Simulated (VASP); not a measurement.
# MgTl (Cmmm) in VASP: single point with PBEsol

Aim: the single point of MgTl with PBEsol.

All numbers are computed with VASP 6.6.1; they aren't measurements. Logs are shortened: lines on timing, memory, paths and dates and some standing lists are left out, and cuts for length are marked.

### Step 1. The cell of the first run

It takes space group Cmmm (No. 65, orthorhombic). Conventional cell: a = 5.093 Å, b = 5.189 Å, c = 3.635 Å, α = 90.00°, β = 90.00°, γ = 90.00°. Within 4.1 Å of Mg (site symmetry mmm) lie 8 Tl at 3.13 to 3.17 Å and 6 Mg at 3.63 to 3.64 Å. Tl (site symmetry mmm) has 8 Mg at 3.13 to 3.17 Å and 6 Tl at 3.63 to 3.64 Å within 4.1 Å.

### Step 2. Single point, PBEsol (strain +0.0187 x Voigt [0, 0, 0, 1, 0, 0])

Input file INCAR:

```
PREC = Accurate ; ENCUT = 520
EDIFF = 1E-6 ; ISMEAR = 0
SIGMA = 0.15 ; LREAL = F
LASPH = T ; NELM = 80
ALGO = Fast ; ISIF = 2
LWAVE = F ; LCHARG = F
GGA = PS ; NBANDS = 14
```

Input file KPOINTS:

```
regular mesh
0
Gamma
  14 14 14
```

Input file POSCAR:

```
MgTl
1.0
    3.6350000000      0.0000000000      0.0000000000
    0.0000000000      3.6350000000      0.0339872500
    0.0000000000      0.0339872500      3.6350000000
Mg Tl
1 1
Direct
    0.0000000000      0.0000000000      0.0000000000
    0.5000000000      0.5000000000      0.5000000000
```

Potentials or basis: VASP PAW PBE potentials, release 64 (Mg, Tl_d).

Run with:

```console
cat potpaw_PBE.64/Mg/POTCAR potpaw_PBE.64/Tl_d/POTCAR > POTCAR
mpirun -np 1 vasp_std > vasp.out
```

OUTCAR:

```text
PREC = Accurate
   ENCUT = 520
   EDIFF = 1E-6
   ISMEAR = 0
   LREAL = F
   LASPH = T
   NELM = 80
   ISIF = 2
   GGA = PS

 ion  position               nearest neighbor table
   1  0.000  0.000  0.000-   2 3.13   2 3.13   2 3.13   2 3.13   2 3.17   2 3.17   2 3.17   2 3.17

   2  0.500  0.500  0.500-   1 3.13   1 3.13   1 3.13   1 3.13   1 3.17   1 3.17   1 3.17   1 3.17

  LATTYP: Found a base centered orthorhombic cell.
 ALAT       =     5.0926010693
 B/A-ratio  =     1.0188764952
 C/A-ratio  =     0.7137806301

  Lattice vectors:

 A1 = (   0.0000000000,  -0.0339872500,  -3.6350000000)
 A2 = (   0.0000000000,   3.6350000000,   0.0339872500)
 A3 = (   3.6350000000,   0.0000000000,   0.0000000000)

Analysis of symmetry for initial positions (statically):
=====================================================================
 Subroutine PRICEL returns:
 Original cell was already a primitive cell.

 Routine SETGRP: Setting up the symmetry group for a
 base centered orthorhombic supercell.

 Subroutine GETGRP returns: Found  8 space group operations
 (whereof  8 operations were pure point group operations)
 out of a pool of  8 trial point group operations.

The static configuration has the point symmetry D_2h.

Analysis of symmetry for dynamics (positions and initial velocities):
=====================================================================
 Subroutine PRICEL returns:
 Original cell was already a primitive cell.

 Routine SETGRP: Setting up the symmetry group for a
 base centered orthorhombic supercell.

 Subroutine GETGRP returns: Found  8 space group operations
 (whereof  8 operations were pure point group operations)
 out of a pool of  8 trial point group operations.

The dynamic configuration has the point symmetry D_2h.

 Subroutine INISYM returns: Found  8 space group operations
 (whereof  8 operations are pure point group operations),
 and found     1 'primitive' translations

----------------------------------------------------------------------------------------

                                     Primitive cell

  volume of cell :      48.0259

  direct lattice vectors                    reciprocal lattice vectors
     3.635000000  0.000000000  0.000000000     0.275103164  0.000000000  0.000000000
     0.000000000  3.635000000  0.033987250     0.000000000  0.275127216 -0.002572439
     0.000000000  0.033987250  3.635000000     0.000000000 -0.002572439  0.275127216

  length of vectors
     3.635000000  3.635158887  3.635158887     0.275103164  0.275139242  0.275139242

  position of ions in fractional coordinates (direct lattice)
     0.000000000  0.000000000  0.000000000
     0.500000000  0.500000000  0.500000000

  ion indices of the primitive-cell ions
   primitive index   ion index
                 1           1
                 2           2

----------------------------------------------------------------------------------------

 KPOINTS: regular mesh

Automatic generation of k-mesh.
 Grid dimensions read from file:
 generate k-points for:   14   14   14

 Generating k-lattice:

  Cartesian coordinates                     Fractional coordinates (reciprocal lattice)
     0.019650226  0.000000000  0.000000000     0.071428571  0.000000000  0.000000000
     0.000000000  0.019651944 -0.000183746     0.000000000  0.071428571 -0.000000000
     0.000000000 -0.000183746  0.019651944     0.000000000 -0.000000000  0.071428571

  Length of vectors
     0.019650226  0.019652803  0.019652803

  Shift w.r.t. Gamma in fractional coordinates (k-lattice)
     0.000000000  0.000000000  0.000000000

 Subroutine IBZKPT returns following result:
 ===========================================

 Found    456 irreducible k-points:

 Following reciprocal coordinates:
            Coordinates               Weight
  0.000000  0.000000  0.000000      1.000000
  0.071429  0.000000  0.000000      2.000000
  0.142857  0.000000  0.000000      2.000000
  0.214286  0.000000  0.000000      2.000000
  0.285714  0.000000  0.000000      2.000000
  0.357143  0.000000  0.000000      2.000000
[... 16 lines left out ...]
  0.428571  0.142857 -0.000000      8.000000
  0.500000  0.142857 -0.000000      4.000000
 [... further k-points ...]
   k-points           NKPTS =    456   k-points in BZ     NKDIM =    456   number of bands    NBANDS=     14
   number of dos      NEDOS =    301   number of ions     NIONS =      2
   total plane-waves  NPLWV =  21952
   dimension x,y,z NGX =    28 NGY =   28 NGZ =   28
   dimension x,y,z NGXF=    56 NGYF=   56 NGZF=   56
   ions per type =               1   1
   NGX,Y,Z   is equivalent  to a cutoff of  12.81, 12.81, 12.81 a.u.
   NGXF,Y,Z  is equivalent  to a cutoff of  25.61, 25.61, 25.61 a.u.
 SYSTEM =  unknown system
   PREC   = accura    normal or accurate (medium, high low for compatibility)
   ISTART =      0    job   : 0-new  1-cont  2-samecut
   ICHARG =      2    charge: 1-file 2-atom 10-const
   ISPIN  =      1    spin polarized calculation?
   LNONCOLLINEAR =      F non collinear calculations
   LSORBIT =      F    spin-orbit coupling
   LASPH  =      T    aspherical Exc in radial PAW
   ENCUT  =  520.0 eV  38.22 Ry    6.18 a.u.   6.76  6.76  6.76*2*pi/ulx,y,z
   NELM   =     80;   NELMIN=  2; NELMDL= -5     # of ELM steps
   EDIFF  = 0.1E-05   stopping-criterion for ELM
   LREAL  =      F    real-space projection
   EDIFFG = 0.1E-04   stopping-criterion for IOM
   NSW    =      0    number of steps for IOM
   IBRION =     -1    ionic relax: 0-MD 1-quasi-New 2-CG
   NFREE  =      0    steps in history (QN), initial steepest desc. (CG)
   ISIF   =      2    stress and relaxation
   ISYM   =      2    0-nonsym 1-usesym 2-fastsym
   POTIM  = 0.5000    time-step for ionic-motion
   TEBEG  =    0.0;   TEEND  =   0.0 temperature during run
   PSTRESS=    0.0 pullay stress
   NELECT =      15.0000    total number of electrons
   NUPDOWN=      -1.0000    fix difference up-down
   EMIN   =  10.00;   EMAX   =-10.00  energy-range for DOS
   EFERMI =   0.00;   METHOD = LEGACY
   ISMEAR =     0;   SIGMA  =   0.15  broadening in eV -4-tet -1-fermi 0-gaus
   EFERMI_NEDOS =   21; number of points for ismear=-14 and -15
   IALGO  =     68    algorithm
   IMIX   =      4    mixing-type and parameters
     AMIX     =   0.40;   BMIX     =  1.00
     AMIX_MAG =   1.60;   BMIX_MAG =  1.00
  volume/ion in A,a.u.               =      24.01       162.05
  Fermi-wavevector in a.u.,A,eV,Ry     =   1.110743  2.098999 16.786181  1.233749
  Thomas-Fermi vector in A             =   2.247298
   LORBIT       =      0    0 simple, 1 ext, 2 COOP (PROOUT), +10 PAW based schemes
   GGA     = PS    functional components
   LHFCALC =     F    Hartree Fock is set to
   AEXX    =    0.0000 exact exchange contribution
   IVDW    =     0    specifies the selected vdW correction
   LEPSILON=     F    determine dielectric tensor
   LRPA    =     F    only Hartree local field effects (RPA)
 non-spin polarized calculation
 RMM-DIIS sequential band-by-band and
 Gauss-broadening in eV      SIGMA  =   0.15
  energy-cutoff  :      520.00
  volume of cell :       48.03
 maximum number of plane-waves:      1328
 NGX is ok and might be reduce to    28
   NGX = 13   NGY = 13   NGZ = 13

 number of electron      14.9999994 magnetization

 Free energy of the ion-electron system (eV)
  ---------------------------------------------------
  ext. energy  EPLUGINS =         0.00000000
  ---------------------------------------------------
  free energy    TOTEN  =        -4.53003484 eV

  energy without entropy =       -4.52125690  energy(sigma->0) =       -4.52564587

 E-fermi :   5.4765     XC(G=0):  -9.8431

 val. band max:        5.4756066541   @ k =   0.2857   0.4286   0.2143
 cond. band min:       5.4806545333   @ k =   0.0000  -0.1429   0.1429
 fundamental gap:      0.0050478792
 Fermi energy:         5.4764905733

 k-point     1 :       0.0000    0.0000    0.0000
  band No.  band energies     occupation
      1      -6.2809      2.00000
      2      -6.2805      2.00000
      3      -5.9339      2.00000
      4      -5.9277      2.00000
      5      -5.9213      2.00000
      6      -4.1380      2.00000
      7       7.8276      0.00000
      8       7.8872      0.00000
      9       7.9532      0.00000
     10       8.8927      0.00000
     11      10.7341      0.00000
     12      10.7362      0.00000
     13      18.7919      0.00000
     14      19.1571      0.00000

 k-point     2 :       0.0714    0.0000    0.0000
  band No.  band energies     occupation
      1      -6.2788      2.00000
      2      -6.2662      2.00000
      3      -5.9406      2.00000
      4      -5.9278      2.00000
      5      -5.9270      2.00000
      6      -4.0786      2.00000
      7       6.9464      0.00000
      8       7.8958      0.00000
      9       8.0211      0.00000
     10       9.3485      0.00000
     11      10.7630      0.00000
     12      11.3548      0.00000
     13      18.1671      0.00000
     14      18.1837      0.00000

 k-point     3 :       0.1429    0.0000    0.0000
  band No.  band energies     occupation
      1      -6.2740      2.00000
      2      -6.2262      2.00000
      3      -5.9591      2.00000
      4      -5.9460      2.00000
      5      -5.9250      2.00000
      6      -3.8995      2.00000
      7       5.5698      0.37900
      8       8.0973      0.00000
      9       8.2218      0.00000
     10       9.6776      0.00000
     11      10.8418      0.00000
     12      12.8095      0.00000
     13      16.9014      0.00000
     14      16.9538      0.00000

 k-point     4 :       0.2143    0.0000    0.0000
  band No.  band energies     occupation
      1      -6.2671      2.00000
      2      -6.1710      2.00000
      3      -5.9857      2.00000
      4      -5.9721      2.00000
      5      -5.9222      2.00000
      6      -3.5997      2.00000
      7       4.2151      2.00000
      8       8.4222      0.00000
      9       8.5458      0.00000
     10       9.9653      0.00000
     11      10.9680      0.00000
     12      14.5509      0.00000
     13      15.7010      0.00000
     14      15.7599      0.00000

 k-point     5 :       0.2857    0.0000    0.0000
  band No.  band energies     occupation
      1      -6.2594      2.00000
      2      -6.1131      2.00000
      3      -6.0149      2.00000
      4      -6.0008      2.00000
      5      -5.9190      2.00000
      6      -3.1851      2.00000
      7       2.9543      2.00000
      8       8.8518      0.00000
      9       8.9750      0.00000
     10      10.3101      0.00000
     11      11.1302      0.00000
[... 276 lines left out ...]
 k-point    22 :       0.3571    0.1429   -0.0000
  band No.  band energies     occupation
      1      -6.2156      2.00000
      2      -6.0774      2.00000
      3      -6.0293      2.00000
      4      -6.0254      2.00000
      5      -5.9404      2.00000
      6      -2.4593      2.00000
      7       2.0969      2.00000
      8       7.0724      0.00000
      9       9.6964      0.00000
     10      10.5828      0.00000
     11      11.8261      0.00000
     12      13.4375      0.00000
     13      13.7920      0.00000
     14      15.3002      0.00000

 k-point    23 :       0.4286    0.1429   -0.0000
  band No.  band energies     occupation
      1      -6.2104      2.00000
      2      -6.0977      2.00000
      3      -6.0469      2.00000
      4      -5.9902      2.00000
      5      -5.9383      2.00000
      6      -1.9626      2.00000
      7       1.2284      2.00000
      8       7.5666      0.00000
      9       9.9671      0.00000
     10      10.1941      0.00000
     11      12.0932      0.00000
     12      13.0083      0.00000
     13      13.1543      0.00000
     14      15.2623      0.00000

 k-point    24 :       0.5000    0.1429   -0.0000
  band No.  band energies     occupation
      1      -6.2085      2.00000
      2      -6.1049      2.00000
      3      -6.0532      2.00000
      4      -5.9779      2.00000
      5      -5.9375      2.00000
      6      -1.7153      2.00000
      7       0.8565      2.00000
      8       7.8287      0.00000
      9       9.6379      0.00000
     10      10.4358      0.00000
     11      12.4093      0.00000
     12      12.7058      0.00000
     13      12.7854      0.00000
     14      15.4076      0.00000

 [... further k-points ...]

------------------------ aborting loop because EDIFF is reached ----------------------------------------

  FORCE on cell =-STRESS in cart. coord.  units (eV):
  Direction    XX          YY          ZZ          XY          YZ          ZX
  --------------------------------------------------------------------------------------
  -------------------------------------------------------------------------------------
  Total       -0.2324245     -0.2240822     -0.2240822      0.0000000     -0.0387796      0.0000000
  in kB       -7.7538462     -7.4755433     -7.4755433      0.0000000     -1.2937135      0.0000000
  external PRESSURE =      -7.5683109 kB  Pullay stress =       0.0000000 kB

 VOLUME and BASIS-vectors are now :
 -----------------------------------------------------------------------------
  energy-cutoff  :      520.00
  volume of cell :       48.03
      direct lattice vectors                 reciprocal lattice vectors
     3.635000000  0.000000000  0.000000000     0.275103164  0.000000000  0.000000000
     0.000000000  3.635000000  0.033987250     0.000000000  0.275127216 -0.002572439
     0.000000000  0.033987250  3.635000000     0.000000000 -0.002572439  0.275127216

 POSITION                                       TOTAL-FORCE (eV/Angst)
 -----------------------------------------------------------------------------------
      0.00000      0.00000      0.00000         0.000000     -0.000000      0.000000
      1.81750      1.83449      1.83449         0.000000      0.000000      0.000000
 -----------------------------------------------------------------------------------
    total drift:                                0.000000      0.000000      0.000000

  FREE ENERGIE OF THE ION-ELECTRON SYSTEM (eV)
  ---------------------------------------------------
  free  energy   TOTEN  =        -4.5300348413 eV

  energy  without entropy=       -4.5212568981  energy(sigma->0) =       -4.52564587
```

Wall time 3.7 min (1 thread of Oxide Virtual Turin-like, shared host); peak memory 0.4 GiB.

What came out:

| Property | Result |
| --- | --- |
| Free energy | -4.5300 eV |
| Pressure | -0.8 GPa |
| Band gap on the k mesh | zero (an odd number of electrons rules out a gap without spin polarisation) |

Caveat: the cell differs from its parent crystal (strain +0.0187 x Voigt [0, 0, 0, 1, 0, 0]); the PAW data sets were made with another functional, which shifts forces and pressure a little; spin-orbit coupling is left out, which moves the levels of the heavy elements.
